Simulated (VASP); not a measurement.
# VASP on VSi2: levels and jobs varied, part 2 of 3

Several runs on VSi2, each with its own level, job or cell. The start is a computed cell from the Materials Project.

VASP 6.6.1, plane waves and PAW; the level of theory is named at each step.

So far, pressure (GPa): step 2 (reference run) 3.37.

## 3. Density, ELF and potential (RPBE + D3(BJ))

This step: RPBE with D3(BJ), spin-polarised from a ferromagnetic start; plane waves and PAW (V_sv, Si) (VASP 6.6.1).

A single point writes out density, ELF and potential. RPBE by itself binds more weakly than PBE and expands cells. A dispersion term adds the long-range attraction that semilocal functionals lack. D3 with Becke-Johnson damping keeps a finite attraction at short range.

The input, INCAR:

```
SYSTEM = VSi2
PREC = Accurate
ENCUT = 400
EDIFF = 1E-06
NELM = 100
ISMEAR = -1
SIGMA = 0.02
LREAL = .FALSE.
ALGO = Normal
GGA = RP
IVDW = 12
NBANDS = 45
ISPIN = 2
MAGMOM = 2 2 2 0 0 0 0 0 0
LMAXMIX = 4
LORBIT = 11
LWAVE = .FALSE.
LCHARG = .TRUE.
ISIF = 2
LELF = .TRUE.
LVHAR = .TRUE.
```

The input, POSCAR:

```
VSi2
1.0
    4.5347995798      0.0000000000      0.0000000000
   -2.2673997899      3.9272516372      0.0000000000
    0.0000000000      0.0000000000      6.3189006300
V Si
3 6
Direct
    0.5000000000      0.0000000000      0.5000000000
    0.5000000000      0.5000000000      0.8333333333
    0.0000000000      0.5000000000      0.1666666667
    0.3249864500      0.1624932250      0.1666666667
    0.8375067750      0.1624932250      0.8333333333
    0.1624932250      0.3249864500      0.5000000000
    0.6750135500      0.8375067750      0.1666666667
    0.1624932250      0.8375067750      0.8333333333
    0.8375067750      0.6750135500      0.5000000000
```

The input, KPOINTS:

```
Automatic mesh
0
Gamma
6 6 4
0 0 0
```

The projector-augmented-wave data sets are V_sv and Si (PBE family, release 64).

On the command line:

```sh
$ mpirun -np 4 vasp_std
```

What it wrote:

```text
[banner, memory and clock lines left out]
running    4 mpi-ranks, on    1 nodes
 distrk:  each k-point on    4 cores,    1 groups
 distr:  one band on    1 cores,    4 groups

 POSCAR found type information on POSCAR V Si
 POSCAR found :  2 types and       9 ions
|                                                                             |
|               ----> ADVICE to this user running VASP <----                  |
|                                                                             |
|     You enforced a specific xc type in the INCAR file but a different       |
|     [... a line on the potential file left out ...]
|     I HOPE YOU KNOW WHAT YOU ARE DOING!                                     |
|                                                                             |

 LDA part: xc-table for (Slater+PW92), standard interpolation
|                                                                             |
|           W    W    AA    RRRRR   N    N  II  N    N   GGGG   !!!           |
|           W    W   A  A   R    R  NN   N  II  NN   N  G    G  !!!           |
|           W    W  A    A  R    R  N N  N  II  N N  N  G       !!!           |
|           W WW W  AAAAAA  RRRRR   N  N N  II  N  N N  G  GGG   !            |
|           WW  WW  A    A  R   R   N   NN  II  N   NN  G    G                |
|           W    W  A    A  R    R  N    N  II  N    N   GGGG   !!!           |
|                                                                             |
|     The number of bands has been changed from the values supplied in        |
|     The orbitals not found in the WAVECAR file will be initialized with     |
|     random numbers, which is usually adequate. For correlated               |
|     calculations, however, you should redo the groundstate calculation.     |
|     I found NBANDS = 45. Now, NBANDS = 48.                                  |
|                                                                             |

 POSCAR, INCAR and KPOINTS ok, starting setup
 FFT: planning ... GRIDC
 FFT: planning ... GRID_SOFT
 FFT: planning ... GRID
 WAVECAR not read
 entering main loop
       N       E                     dE             d eps       ncg     rms          rms(c)
DAV:   1     0.592872065195E+03    0.59287E+03   -0.28569E+04  4376   0.107E+03
DAV:   2    -0.327567651362E+02   -0.62563E+03   -0.59719E+03  4312   0.368E+02
DAV:   3    -0.653125600793E+02   -0.32556E+02   -0.31545E+02  5024   0.882E+01
DAV:   4    -0.659911343669E+02   -0.67857E+00   -0.67602E+00  5008   0.125E+01
DAV:   5    -0.660028622396E+02   -0.11728E-01   -0.11725E-01  4856   0.169E+00    0.447E+01
DAV:   6    -0.650792014832E+02    0.92366E+00   -0.68233E+01  5048   0.516E+01    0.219E+01
DAV:   7    -0.614387103965E+02    0.36405E+01   -0.40244E+01  4800   0.437E+01    0.172E+01
DAV:   8    -0.605368071581E+02    0.90190E+00   -0.32561E+00  4704   0.107E+01    0.578E+00
DAV:   9    -0.604959336909E+02    0.40873E-01   -0.28977E-01  5168   0.289E+00    0.177E+00
DAV:  10    -0.604946826641E+02    0.12510E-02   -0.13001E-02  4976   0.553E-01    0.694E-01
DAV:  11    -0.604941954851E+02    0.48718E-03   -0.56226E-03  4984   0.395E-01    0.342E-01
DAV:  12    -0.604941249100E+02    0.70575E-04   -0.10499E-03  4784   0.214E-01    0.127E-01
DAV:  13    -0.604941970992E+02   -0.72189E-04   -0.16780E-04  5008   0.628E-02    0.611E-02
DAV:  14    -0.604942838329E+02   -0.86734E-04   -0.62466E-05  4792   0.386E-02    0.466E-02
DAV:  15    -0.604943207292E+02   -0.36896E-04   -0.26187E-05  4912   0.249E-02    0.332E-02
DAV:  16    -0.604943599909E+02   -0.39262E-04   -0.68558E-05  4888   0.397E-02    0.193E-02
DAV:  17    -0.604943686451E+02   -0.86542E-05   -0.11860E-05  4608   0.144E-02    0.145E-02
DAV:  18    -0.604943734678E+02   -0.48227E-05   -0.50403E-06  4328   0.113E-02    0.843E-03
DAV:  19    -0.604943762552E+02   -0.27874E-05   -0.12095E-05  4568   0.167E-02    0.352E-03
DAV:  20    -0.604943765064E+02   -0.25125E-06   -0.82523E-07  2448   0.575E-03
   1 F= -.86241298E+02 E0= -.86236836E+02  d E =-.892345E-02  mag=     0.0003
```

Wall time 81 s (4 MPI ranks of AMD EPYC 7R43, shared host); peak memory 0.55 GiB.

Parts of OUTCAR (step 3):

```text
 Found     21 irreducible k-points:

   k-points           NKPTS =     21   k-points in BZ     NKDIM =     21   number of bands    NBANDS=     48

   NELECT =      63.0000    total number of electrons

 E-fermi :  11.6119

 spin component 1
 k-point     1 :       0.0000    0.0000    0.0000
  band No.  band energies     occupation
    ...
     28       9.4572      1.00000
     29       9.4572      1.00000
     30       9.7718      1.00000
     31       9.7718      1.00000
     32       9.8634      1.00000
     33      11.9821      0.00000
     34      13.7612      0.00000
     35      14.0956      0.00000
     36      14.0956      0.00000
     37      14.1365      0.00000
    ...

 k-point     2 :       0.1667   -0.0000    0.0000
  band No.  band energies     occupation
    ...
     28       9.6862      1.00000
     29       9.9289      1.00000
     30       9.9316      1.00000
     31      10.0721      1.00000
     32      10.1804      1.00000
     33      11.9046      0.00000
     34      13.3658      0.00000
     35      13.7080      0.00000
     36      13.7174      0.00000
     37      13.7824      0.00000
    ...

 k-point     3 :       0.3333   -0.0000    0.0000
  band No.  band energies     occupation
    ...
     29      10.5239      1.00000
     30      10.7425      1.00000
     31      11.0521      1.00000
     32      11.1513      1.00000
     33      11.5900      0.74882
     34      13.0277      0.00000
     35      13.2143      0.00000
     36      13.3556      0.00000
     37      13.5898      0.00000
     38      13.6624      0.00000
    ...

 k-point     4 :       0.5000   -0.0000    0.0000
  band No.  band energies     occupation
    ...
     27       9.9880      1.00000
     28      10.1951      1.00000
     29      10.8978      1.00000
     30      11.0231      1.00000
     31      11.4853      0.99822
     32      11.6489      0.13578
     33      12.0371      0.00000
     34      12.6779      0.00000
     35      13.0547      0.00000
     36      13.1181      0.00000
    ...

 Edisp (eV)  -25.74692

  Total     -23.33614   -23.33614   -21.47149     0.00000     0.00000     0.00000
  in kB    -332.23950  -332.23950  -305.69224     0.00000     0.00000     0.00000
  external pressure =     -323.39 kB  Pullay stress =        0.00 kB

 POSITION                                       TOTAL-FORCE (eV/Angst)
 -----------------------------------------------------------------------------------
      2.26740      0.00000      3.15945         0.000000      0.000000     -0.000000
      1.13370      1.96363      5.26575         0.000000     -0.000000      0.000000
     -1.13370      1.96363      1.05315         0.000000      0.000000      0.000000
      1.10531      0.63815      1.05315         0.075838      0.043785     -0.000000
      3.42949      0.63815      5.26575        -0.075838      0.043785      0.000000
      0.00000      1.27630      3.15945         0.000000      0.087570     -0.000000
      1.16209      3.28910      1.05315        -0.075838     -0.043785     -0.000000
     -1.16209      3.28910      5.26575         0.075838     -0.043785     -0.000000
      2.26740      2.65095      3.15945        -0.000000     -0.087570     -0.000000
 -----------------------------------------------------------------------------------
    total drift:                               -0.000000      0.000000      0.000001

  FREE ENERGIE OF THE ION-ELECTRON SYSTEM (eV)
  ---------------------------------------------------
  free  energy   TOTEN  =       -86.2412979879 eV

  energy  without entropy=      -86.2323745385  energy(sigma->0) =      -86.23683626

 total charge
# of ion       s       p       d       tot
------------------------------------------
    1        2.237   6.239   3.245  11.720
    2        2.237   6.239   3.245  11.720
    3        2.237   6.239   3.245  11.720
    4        0.752   0.902   0.000   1.654
    5        0.752   0.902   0.000   1.654
    6        0.752   0.902   0.000   1.654
    7        0.752   0.902   0.000   1.654
    8        0.752   0.902   0.000   1.654
    9        0.752   0.902   0.000   1.654
--------------------------------------------------
tot         11.223  24.127   9.734  45.084

 magnetization (x)
# of ion       s       p       d       tot
------------------------------------------
    1        0.000   0.000   0.000   0.000
    2        0.000   0.000   0.000   0.000
    3        0.000   0.000   0.000   0.000
    4       -0.000  -0.000   0.000  -0.000
    5       -0.000  -0.000   0.000  -0.000
    6       -0.000  -0.000   0.000  -0.000
    7       -0.000  -0.000   0.000  -0.000
    8       -0.000  -0.000   0.000  -0.000
    9       -0.000  -0.000   0.000  -0.000
--------------------------------------------------
tot         -0.000  -0.000   0.001   0.001

[... 7 parts as in an earlier step ...]

[... 10 further parts left out ...]
```

With spin, VASP writes an ELF for each channel. The k-mesh is coarse for a metal. The PAW data sets were made with PBE, which is usual practice but a small mismatch for other functionals. At this level the cell is under a tension of 32.3 GPa, so at these settings it is away from equilibrium. Dispersion corrections of this kind ignore metallic screening and tend to overbind metals.

This step gave:

```yaml
scf_cycles: 20
bands: 48
irreducible_k_points: 21
free_energy_toten: -86.2413 eV
energy_at_zero_smearing: -86.2368 eV
fermi_energy: 11.61 eV
pressure: -32.34 GPa
```

Force by atom:

| atom | x (eV/Å) | y (eV/Å) | z (eV/Å) | size |
| --- | --- | --- | --- | --- |
| V1 | 0.0000 | 0.0000 | 0.0000 | 0.0000 |
| V2 | 0.0000 | 0.0000 | 0.0000 | 0.0000 |
| V3 | 0.0000 | 0.0000 | 0.0000 | 0.0000 |
| Si4 | 0.0758 | 0.0438 | 0.0000 | 0.0876 |
| Si5 | -0.0758 | 0.0438 | 0.0000 | 0.0876 |
| Si6 | 0.0000 | 0.0876 | 0.0000 | 0.0876 |
| Si7 | -0.0758 | -0.0438 | 0.0000 | 0.0876 |
| Si8 | 0.0758 | -0.0438 | 0.0000 | 0.0876 |
| Si9 | 0.0000 | -0.0876 | 0.0000 | 0.0876 |

Valence density in the ab plane at fractional z = 0.167, with atoms of V and Si within 0.2 Å of it. It is the smooth field of the valence electrons, not physical close to the nuclei.

Values in e/Å³, 14 rows by 14 columns, each cell a mean:
```
 0  0  0  0  0  0  0  0  0  0  0  0  0  0
 0  0  0  0  0  0  0  0  0  0  0  0  0  0
 0  0  0  0  0  0  0  0  0  0  0  0  0  0
 1  1  1  0  0  0  0  0  0  0  0  0  0  0
 3  3  2  1  0  0  0  0  0  0  0  0  0  1
 9  8  3  1  0  0  0  0  0  0  0  0  1  4
13  9  3  0  0  0  0  0  0  0  0  1  4 10
10  5  1  0  0  0  0  0  0  0  0  1  6 11
 3  1  0  0  0  0  0  0  0  0  0  1  4  5
 1  0  0  0  0  0  0  0  0  0  0  1  1  1
 0  0  0  0  0  0  0  0  0  0  0  0  0  0
 0  0  0  0  0  0  0  0  0  0  0  0  0  0
 0  0  0  0  0  0  0  0  0  0  0  0  0  0
 0  0  0  0  0  0  0  0  0  0  0  0  0  0
```
Columns run along a (4.5 Å), rows up along b (4.5 Å). Atoms in or near the plane, at fractional coordinates: V at (0.00, 0.50), Si at (0.32, 0.16), Si at (0.68, 0.84).

Electrostatic potential energy in the ab plane at fractional z = 0.167, with atoms of V and Si within 0.2 Å of it. With pseudopotentials it is smooth inside the atoms' cores, unlike the true potential.

Values in eV, 14 rows by 14 columns, each cell a mean:
```
 -3  -5 -10 -13  -9  -4  -3  -7 -27 -62 -77 -59 -23  -6
 -1  -3  -4  -4  -2  -1  -4 -20 -63 -90 -92 -60 -19  -4
 -1  -2  -3  -2  -1  -2  -9 -37 -83 -94 -83 -38  -9  -2
-10 -16 -15  -7  -3  -3 -11 -38 -68 -67 -40 -11  -4  -3
-35 -39 -32 -14  -4  -3  -9 -21 -32 -24 -10  -4  -6 -18
-57 -55 -41 -15  -3  -2  -5  -7  -7  -4  -2  -4 -21 -43
-65 -56 -35  -9  -2  -1  -2  -3  -2  -1  -2 -14 -40 -59
-59 -44 -20  -3  -2  -3  -5  -4  -2  -1  -4 -24 -48 -60
-39 -21  -5  -4  -7 -15 -17 -11  -5  -3  -6 -25 -42 -48
-13  -5  -4 -13 -36 -56 -49 -23  -6  -3  -4 -15 -24 -24
 -2  -3  -9 -42 -78 -89 -67 -27  -5  -2  -2  -5  -6  -5
 -1  -6 -26 -75 -93 -91 -54 -16  -3  -1  -2  -3  -3  -2
 -3  -9 -36 -77 -86 -64 -25  -6  -2  -4  -7  -8  -6  -3
 -4  -9 -29 -50 -46 -23  -7  -3  -6 -16 -29 -28 -14  -6
```
Columns run along a (4.5 Å; values clipped at the 3rd and 97th percentile), rows up along b (4.5 Å). Atoms in or near the plane, at fractional coordinates: V at (0.00, 0.50), Si at (0.32, 0.16), Si at (0.68, 0.84).

ELF of up spins in the ab plane at fractional z = 0.167, with atoms of V and Si within 0.2 Å of it. It is the smooth field of the valence electrons, not physical close to the nuclei.

Ten even steps from '0' (0.09) to '9' (0.72), each cell a mean:
```
89999777743589
78877678400489
43334697202897
12102797347973
67512798689722
99712688886237
79613677752179
87225777751389
73278878851388
13797458951133
37973148852112
79830058765666
89721377779998
89876777788999
```
Columns run along a (4.5 Å), rows up along b (4.5 Å). Atoms in or near the plane, at fractional coordinates: V at (0.00, 0.50), Si at (0.32, 0.16), Si at (0.68, 0.84).

The pressure is -32.34 GPa and the largest force 0.088 eV/Å, so the cell is not at a minimum at these settings.

[end of part 2 of 3]

[Lines on the potential files, build, host, timing and source positions are cut from VASP's logs without a mark.]

[Logs are printed without paths, hosts, clocks, repeated set-up lines and the standing remarks that a program may print on its own settings, such as how far it seeks lower states.]

[Hosts, paths, dates, database ids (printed as entryN), source tags and the programs' standing remarks are cut or masked in the printed files.]

[A measured line is paired with the nearest computed mode of its activity, which favours agreement.]

[In band tables of VASP the shares of atoms and orbitals are scaled to a sum of 1 inside the atoms' spheres.]
